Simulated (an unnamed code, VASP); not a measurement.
**BaTe: VASP beside the unnamed code**

Wanted: the spread between two codes on one cell, functional and k mesh. The cell is taken from a series of runs on this material, whose earlier steps may have relaxed, scaled, displaced or heated it; both programs get it as it stands.

Calculated with the unnamed code; plane waves, with VASP 6.6.1 beside it; LDA.

### Step 1. The structure

The structure is cubic, space group Pm-3m (No. 221). The conventional cell has a = 4.115 Å, b = 4.115 Å, c = 4.115 Å, α = 90.00°, β = 90.00°, γ = 90.00°. Nearest to Ba lie 8 Te at 3.56 Å. Nearest to Te lie 8 Ba at 3.56 Å. Farther neighbours and most contacts between anions are not listed.

### Step 2. The unnamed code: zone-centre phonons, LDA, pair 1

The unnamed code runs on its default PAW (the set named soft_2) files.

Second derivatives magnify differences that forces hide, and they need a tight electronic threshold.

Input file input.yaml:

```yaml
crystal:
  lattice:
    - [4.1149485534, 0.0, 0.0]
    - [0.0, 4.1149485534, 0.0]
    - [0.0, 0.0, 4.1149485534]
  atoms:
    - { symbol: Ba, position: [0.0, 0.0, 0.0] }
    - { symbol: Te, position: [0.5, 0.5, 0.5] }
total_charge: -0.02
kpoints:
  mp_grid: { grid: [8, 8, 8] }
hamiltonian:
  xc: lda
scf:
  occupations: { method: fermi_dirac, width: 0.1 }
  n_extra_bands: 8
output:
  eigenvalues: true
phonons:
  method: dfpt
  qmesh: [2, 2, 2]
  temperatures: { t_max: 1000, t_step: 50 }
  qpath:
    path:
      - [[0.0, 0.0, 0.0], [0.0, 0.5, 0.0], [0.5, 0.5, 0.0], [0.0, 0.0, 0.0], [0.5, 0.5, 0.5], [0.0, 0.5, 0.0]]
      - [[0.5, 0.5, 0.5], [0.5, 0.5, 0.0]]
    npoints: 10
```

Started as:

```
$ dft run input.yaml --threads 4 --pin off --max-ram 8192MiB --backend cpu --events-out ev --progress --plain --runs-dir out
```

Numbers of over 12 decimals in the logs are rounded to 6 here.

Output:

```text
scf.n_extra_bands = 8 over 14 filled bands (N_el = 26.0): the run solves 22 bands
Engine: dft, aarch64-unknown-linux-gnu
Pseudopotentials: kind: paw
Pseudopotential: Ba, paw, valence charge 10, recommended cutoff 420 eV (normal), Ba.paw
Pseudopotential: Te, paw, valence charge 16, recommended cutoff 420 eV (normal), Te.paw
Functional definition: SPW92
  exchange = slater_x
  correlation = pw_c
Crystal: 2 atoms, lattice volume = 69.678 Å³
Basis set: ecut = 420 eV, 1357 PW (Γ), exchange–correlation on 60×60×60 points (8 copies of the dense FFT grid, shifted against one another)
Bands: 22, of which v1, the nominal top of the filled ones, is band 13 counted from 1 (12 counted from 0)
Symmetry: 48 space group operations
k-points: 35 of 512
Non-local potential: Ba, projectors of the file, l = 0: 3, l = 1: 2, l = 2: 2, l = 3: 2
Non-local potential: Te, projectors of the file, l = 0: 2, l = 1: 2, l = 2: 2, l = 3: 2
PAW form: soft (Blöchl's): semilocal exchange-correlation on the pseudo side does not see the compensation charge
PAW frozen core: Ba, regenerated for the run's functional, and the local potential with it (the file was generated under x = pbe(κ = 0.804, μ = 0.219515), c = pbe(β = 0.066725))
PAW frozen core: Te, regenerated for the run's functional, and the local potential with it (the file was generated under x = pbe(κ = 0.804, μ = 0.219515), c = pbe(β = 0.066725))
PAW one-centre angular grid: Ba, 194 points (default); XC on 64 Gauss nodes
PAW one-centre angular grid: Te, 590 points (default); XC on 64 Gauss nodes
Initial density: superposition of atomic densities (neutral atoms scaled as one to the charged cell's electrons: chi_scale 0, normalization atom), corrected by the library's trained network
Initial wavefunctions: pseudopotential atomic-orbital guess
Functional: x = slater, c = lda
SCF iter   1: F=—  HF=-12609.993306 eV  |F-HF|=—  |Δ(HF+E_count)|=         —  Δρ=4.42e-3  dr2=5.08e-3  ethr=1.77e-3  ⟨swp⟩=10.0  Hψ=5298  notcnv=0  defer=8
preconditioner: auto → Kerker (q_TF=auto, 2.315 Å⁻¹)  [metal: Δε(μ)=0.094 eV  Ē_g=12.937 eV  σ=0.100 eV  W_gap=0.23  n_scr=18 (ndim 8)  ℏωp=16.7 eV  f_vac=0.000  D(μ)=0.11/eV (n_scr^D=0)]
SCF iter   2: F=—  HF=-12609.992141 eV  |F-HF|=—  |Δ(HF+E_count)|=   1.16e-3  Δρ=2.35e-3  dr2=1.73e-3  ethr=1.95e-5  ⟨swp⟩=2.2  Hψ=1430  notcnv=0  defer=51
SCF iter   3: F=—  HF=-12609.992123 eV  |F-HF|=—  |Δ(HF+E_count)|=   1.86e-5  Δρ=4.26e-4  dr2=1.05e-4  ethr=6.66e-6  ⟨swp⟩=2.0  Hψ=1257  notcnv=0  defer=51
SCF iter   4: F=—  HF=-12609.992130 eV  |F-HF|=—  |Δ(HF+E_count)|=   7.37e-6  Δρ=1.63e-4  dr2=2.36e-5  ethr=4.02e-7  ⟨swp⟩=2.0  Hψ=1142  notcnv=0  defer=51
SCF iter   5: F=—  HF=-12609.992128 eV  |F-HF|=—  |Δ(HF+E_count)|=   2.48e-6  Δρ=4.53e-5  dr2=1.90e-6  ethr=9.06e-8  ⟨swp⟩=2.1  Hψ=1101  notcnv=0  defer=51
SCF iter   6: F=—  HF=-12609.992125 eV  |F-HF|=—  |Δ(HF+E_count)|=   3.16e-6  Δρ=9.38e-6  dr2=1.15e-7  ethr=7.30e-9  ⟨swp⟩=2.4  Hψ=896  notcnv=0  defer=51
SCF iter   7: F=—  HF=-12609.992125 eV  |F-HF|=—  |Δ(HF+E_count)|=   1.47e-8  Δρ=1.95e-6  dr2=6.34e-9  ethr=4.41e-10  ⟨swp⟩=2.7  Hψ=1111  notcnv=0  defer=51
SCF iter   8: F=—  HF=-12609.992125 eV  |F-HF|=—  |Δ(HF+E_count)|=  8.06e-10  Δρ=4.79e-7  dr2=4.95e-10  ethr=2.44e-11  ⟨swp⟩=2.0  Hψ=801  notcnv=0  defer=51
SCF iter   9: F=—  HF=-12609.992125 eV  |F-HF|=—  |Δ(HF+E_count)|=  1.24e-10  Δρ=1.11e-7  dr2=2.44e-11  ethr=1.90e-12  ⟨swp⟩=2.2  Hψ=875  notcnv=0  defer=51
SCF iter  10: F=-12609.992125 eV  HF=-12609.992125 eV  |F-HF|=3.64e-12  |Δ(HF+E_count)|=  1.27e-11  Δρ=1.53e-8  dr2=2.02e-13  ethr=1.00e-12  ⟨swp⟩=11.4  Hψ=4191  notcnv=0
SCF 1 converged in 10 iterations: F = -12609.992125 eV  dr2 = 2.02e-13
  greatest PAW one-centre occupation: 0.999 electrons in one spin orbital (limit 2), on the Te atom at site 1 (counted from 0), in its partial waves of l = 2
NSCF: frozen V_eff on 35 k-points
WARN: eigensolver did not converge in 3 slots of this pass, the one above among them; of largest residual over every band (k=34): 1 band(s) unlocked (lowest unlocked band 21, counted from 0; max residual 1.05e-3 eV among the unlocked bands, 1.05e-3 eV over every band); of lowest unlocked band (k=22): band 21
NSCF: frozen V_eff on 75 k-points
DFPT response loops at q = (0, 0, 0) (fractional): preconditioner auto → Kerker (q_TF=auto, 2.315 Å⁻¹) (partly filled bands, converged f_vac=0.000); β = 1.00, the filter's whole step (`scf.mixing.beta` (0.50) is not read by the response loops under this deck's `scf.mixing.preconditioner`; to damp them name `kerker` or `kerker_dos`, under which they read `scf.mixing.beta`, and type it under 1.00, their step now; both keys bind the ground state too); Broyden in place of MSR1
NSCF: frozen V_eff on 250 k-points
DFPT response loops at q = (0, 0, -0.5) (fractional): mixed as the last ones told, above
NSCF: frozen V_eff on 250 k-points
DFPT response loops at q = (0, -0.5, -0.5) (fractional): mixed as the last ones told, above
NSCF: frozen V_eff on 150 k-points
DFPT response loops at q = (-0.5, -0.5, -0.5) (fractional): mixed as the last ones told, above
SCF converged after 10 iterations
Free energy (F): -12609.992125 eV
Harris-Foulkes:  -12609.992125 eV  (|F-HF|=3.64e-12)
Internal energy: -12609.988166 eV  (E = F + TS)
E sigma→0 (E₀):  -12609.990145 eV
Entropy (-TS):   -0.003958 eV (-1.979 meV/atom)
Fermi energy:    10.008234 eV
--- Per-component energies (eV) ---
  E_band       = -275.546152
  E_kinetic    = 352.995858
  E_local      = -1566.016556  (includes V_loc(G=0)·N_el)
  E_nonlocal   = -244.137485
  E_hartree    = 923.668785
  E_xc         = -292.719365
  E_vxc        = -243.338246  (∫ρ·V_xc dr)
  E_paw        = -9568.431594  (= ΣΔE_a)
  E_vpaw       = -422.387164  (= ΣTr[D̂ρ^β])
  E_aug_tail   = -0.000151  (compensation charges beyond the density's cutoff)
  E_ewald      = -2216.308836
  E_core_change = 0.961177  (= ΣΔE_core)
  E_smearing   = -0.003958  (= −TS)
  E_closure    = -0.000000  (closes the sum)
  E_deformation_potential = -0.332556  (in the stress; not in F)
  Σ components = -12609.992125   (vs F -12609.992125, Δ=0.00e0)
--- Band table (eV; the first three rows and the last of 35) ---
  k-point 0: bands = [... 9 lower, -1.3362, 9.0682, 9.0682, 9.0682, 9.9317, 9.9317, 12.2363, 14.2907, ... 5 higher]
  k-point 1: bands = [... 9 lower, -1.1570, 8.1660, 8.9743, 8.9743, 10.0258, 10.5803, 12.9165, 14.2988, ... 5 higher]
  k-point 2: bands = [... 9 lower, -0.7729, 6.9427, 8.7515, 8.7515, 10.2880, 11.7319, 14.1267, 14.4626, ... 5 higher]
  k-point 34: bands = [... 9 lower, -0.2118, 6.1341, 6.1341, 6.1341, 14.4416, 14.4416, 14.4416, 16.4328, ... 5 higher]
--- Phonons (Γ-DFPT): 2 representative perturbations + reference (Σ response iterations 6) ---
  ASR residual: 2.421e-5 → 0.000e0 eV/Å²; symmetrization residual: 5.562e-6 eV/Å²
  ASR residual per site (eV/Å²): 2.42e-5 1.23e-5
  Γ frequencies (cm⁻¹): 0.00 0.00 0.00 79.13 79.13 79.13
--- Phonons (arbitrary-q DFPT): 4 irreducible q on the 2×2×2 mesh ---
  q = [0.0000, 0.0000, 0.0000] (star 1, of the zone-centre solve; hermiticity 7.30e-6, symmetrization 2.24e-11): -0.00 0.00 0.00 79.13 79.13 79.13
  q = [0.0000, 0.0000, -0.5000] (star 3, 4 solved perturbations in 400 linear systems a pass and spin channel, the states on 125 of 512 k-point pairs; hermiticity 7.49e-14, symmetrization 1.35e-12): 40.60 40.60 66.92 66.92 108.54 115.47
  q = [0.0000, -0.5000, -0.5000] (star 3, 4 solved perturbations in 400 linear systems a pass and spin channel, the states on 125 of 512 k-point pairs; hermiticity 1.15e-5, symmetrization 6.38e-13): 27.47 43.82 67.50 67.50 104.55 104.55
  q = [-0.5000, -0.5000, -0.5000] (star 1, 2 solved perturbations on 75 of 512 k-point pairs; hermiticity 4.28e-13, symmetrization 4.33e-11): 83.21 83.21 83.21 93.99 93.99 93.99
  sum rule: each row above includes the acoustic sum rule's correction from the zone centre's row sums; it moved no ω² by more than (0.22 cm⁻¹)²
  mesh force constants: q→R imaginary residual 1.54e-17; ASR residual 2.421e-5 → 0.000e0 eV/Å²; symmetrization residual 2.220e-15 eV/Å²
  interpolated dispersion: 62 rows × 6 modes
  density of states and harmonic sums: on the 16×16×16 q-mesh, interpolated from the force constants of a 2×2×2 supercell (no non-analytic term)
  largest difference from the sums on the solved wave vectors: F 7.10e-2 eV, S 1.03e-4 and C_V 3.23e-5 eV/K
  zero-point energy: 0.027135 eV/cell   skipped modes (ω ≤ 0): 3   left out of the sums: 1.22e-4 of the cell's modes: C_V's classical limit lies that fraction below 3 k_B per atom; for a crystal, a wire or a layer, F and S can be off by more, and a phonons.interpolated_qmesh denser along its periods is the remedy for the sampling
```

The job ended after 34 s (4 threads of Arm Neoverse V2, shared host; peak memory 0.76 GiB).

Reading the cycles: dr2 is the Hartree energy of the density residual (eV), the measure of convergence; HF is the Harris–Foulkes estimate of the energy, which meets the free energy F at convergence.

(Continued in part 2 of 2.)

[Lines on the potential files, build, host, timing and source positions are cut from VASP's logs without a mark.]

[Logs are printed without paths, hosts, clocks, repeated set-up lines and the standing remarks that a program may print on its own settings, such as how far it seeks lower states.]

[Hosts, paths, dates, database ids (printed as entryN), source tags and the programs' standing remarks are cut or masked in the printed files.]

[VASP runs that did not converge can be left out without a line of their own.]
